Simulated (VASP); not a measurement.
A run of VASP 6.6.1:

INCAR

```
SYSTEM = HoCd
  PREC = Accurate
  ENCUT = 520
  EDIFF = 1E-6
  ISMEAR = 0
  SIGMA = 0.05
  LREAL = .FALSE.
  LASPH = .TRUE.
  NELM = 120
  ALGO = Normal
  ISIF = 2
  LWAVE = .FALSE.
  LCHARG = .FALSE.
  ISPIN = 2
  MAGMOM = 4 0
  LORBIT = 11
  LMAXMIX = 6
  GGA = PE
```

KPOINTS

```
regular mesh
0
G
  7 7 7
  0 0 0
```

The input POSCAR:

```
HoCd
3.7049
    1.000006626360      0.000000000000      0.000000000000
    0.000000000000      1.000006626360      0.000000000000
    0.000000000000      0.000000000000      1.000006626360
Ho Cd
1 1
Direct
    0.5000000000      0.5000000000      0.5000000000
    0.0000000000      0.0000000000      0.0000000000
```

Potentials or basis: VASP PAW PBE potentials, release 64 (Ho, Cd).

Command:

```console
$ cat potpaw_PBE.64/Ho/POTCAR potpaw_PBE.64/Cd/POTCAR > POTCAR
$ mpirun -np 1 vasp_std > vasp.out
```

Hardware: 1 thread of Intel(R) Xeon(R) Platinum 8375C CPU @ 2.90GHz (Ice Lake) (shared host).

Task: How long does it take, and how much memory?

Result: Run time: 60 s on 1 thread of Intel(R) Xeon(R) Platinum 8375C CPU @ 2.90GHz (Ice Lake), on a shared host, peak memory 0.21 GiB. Counts: scf iterations 18, k points 20.
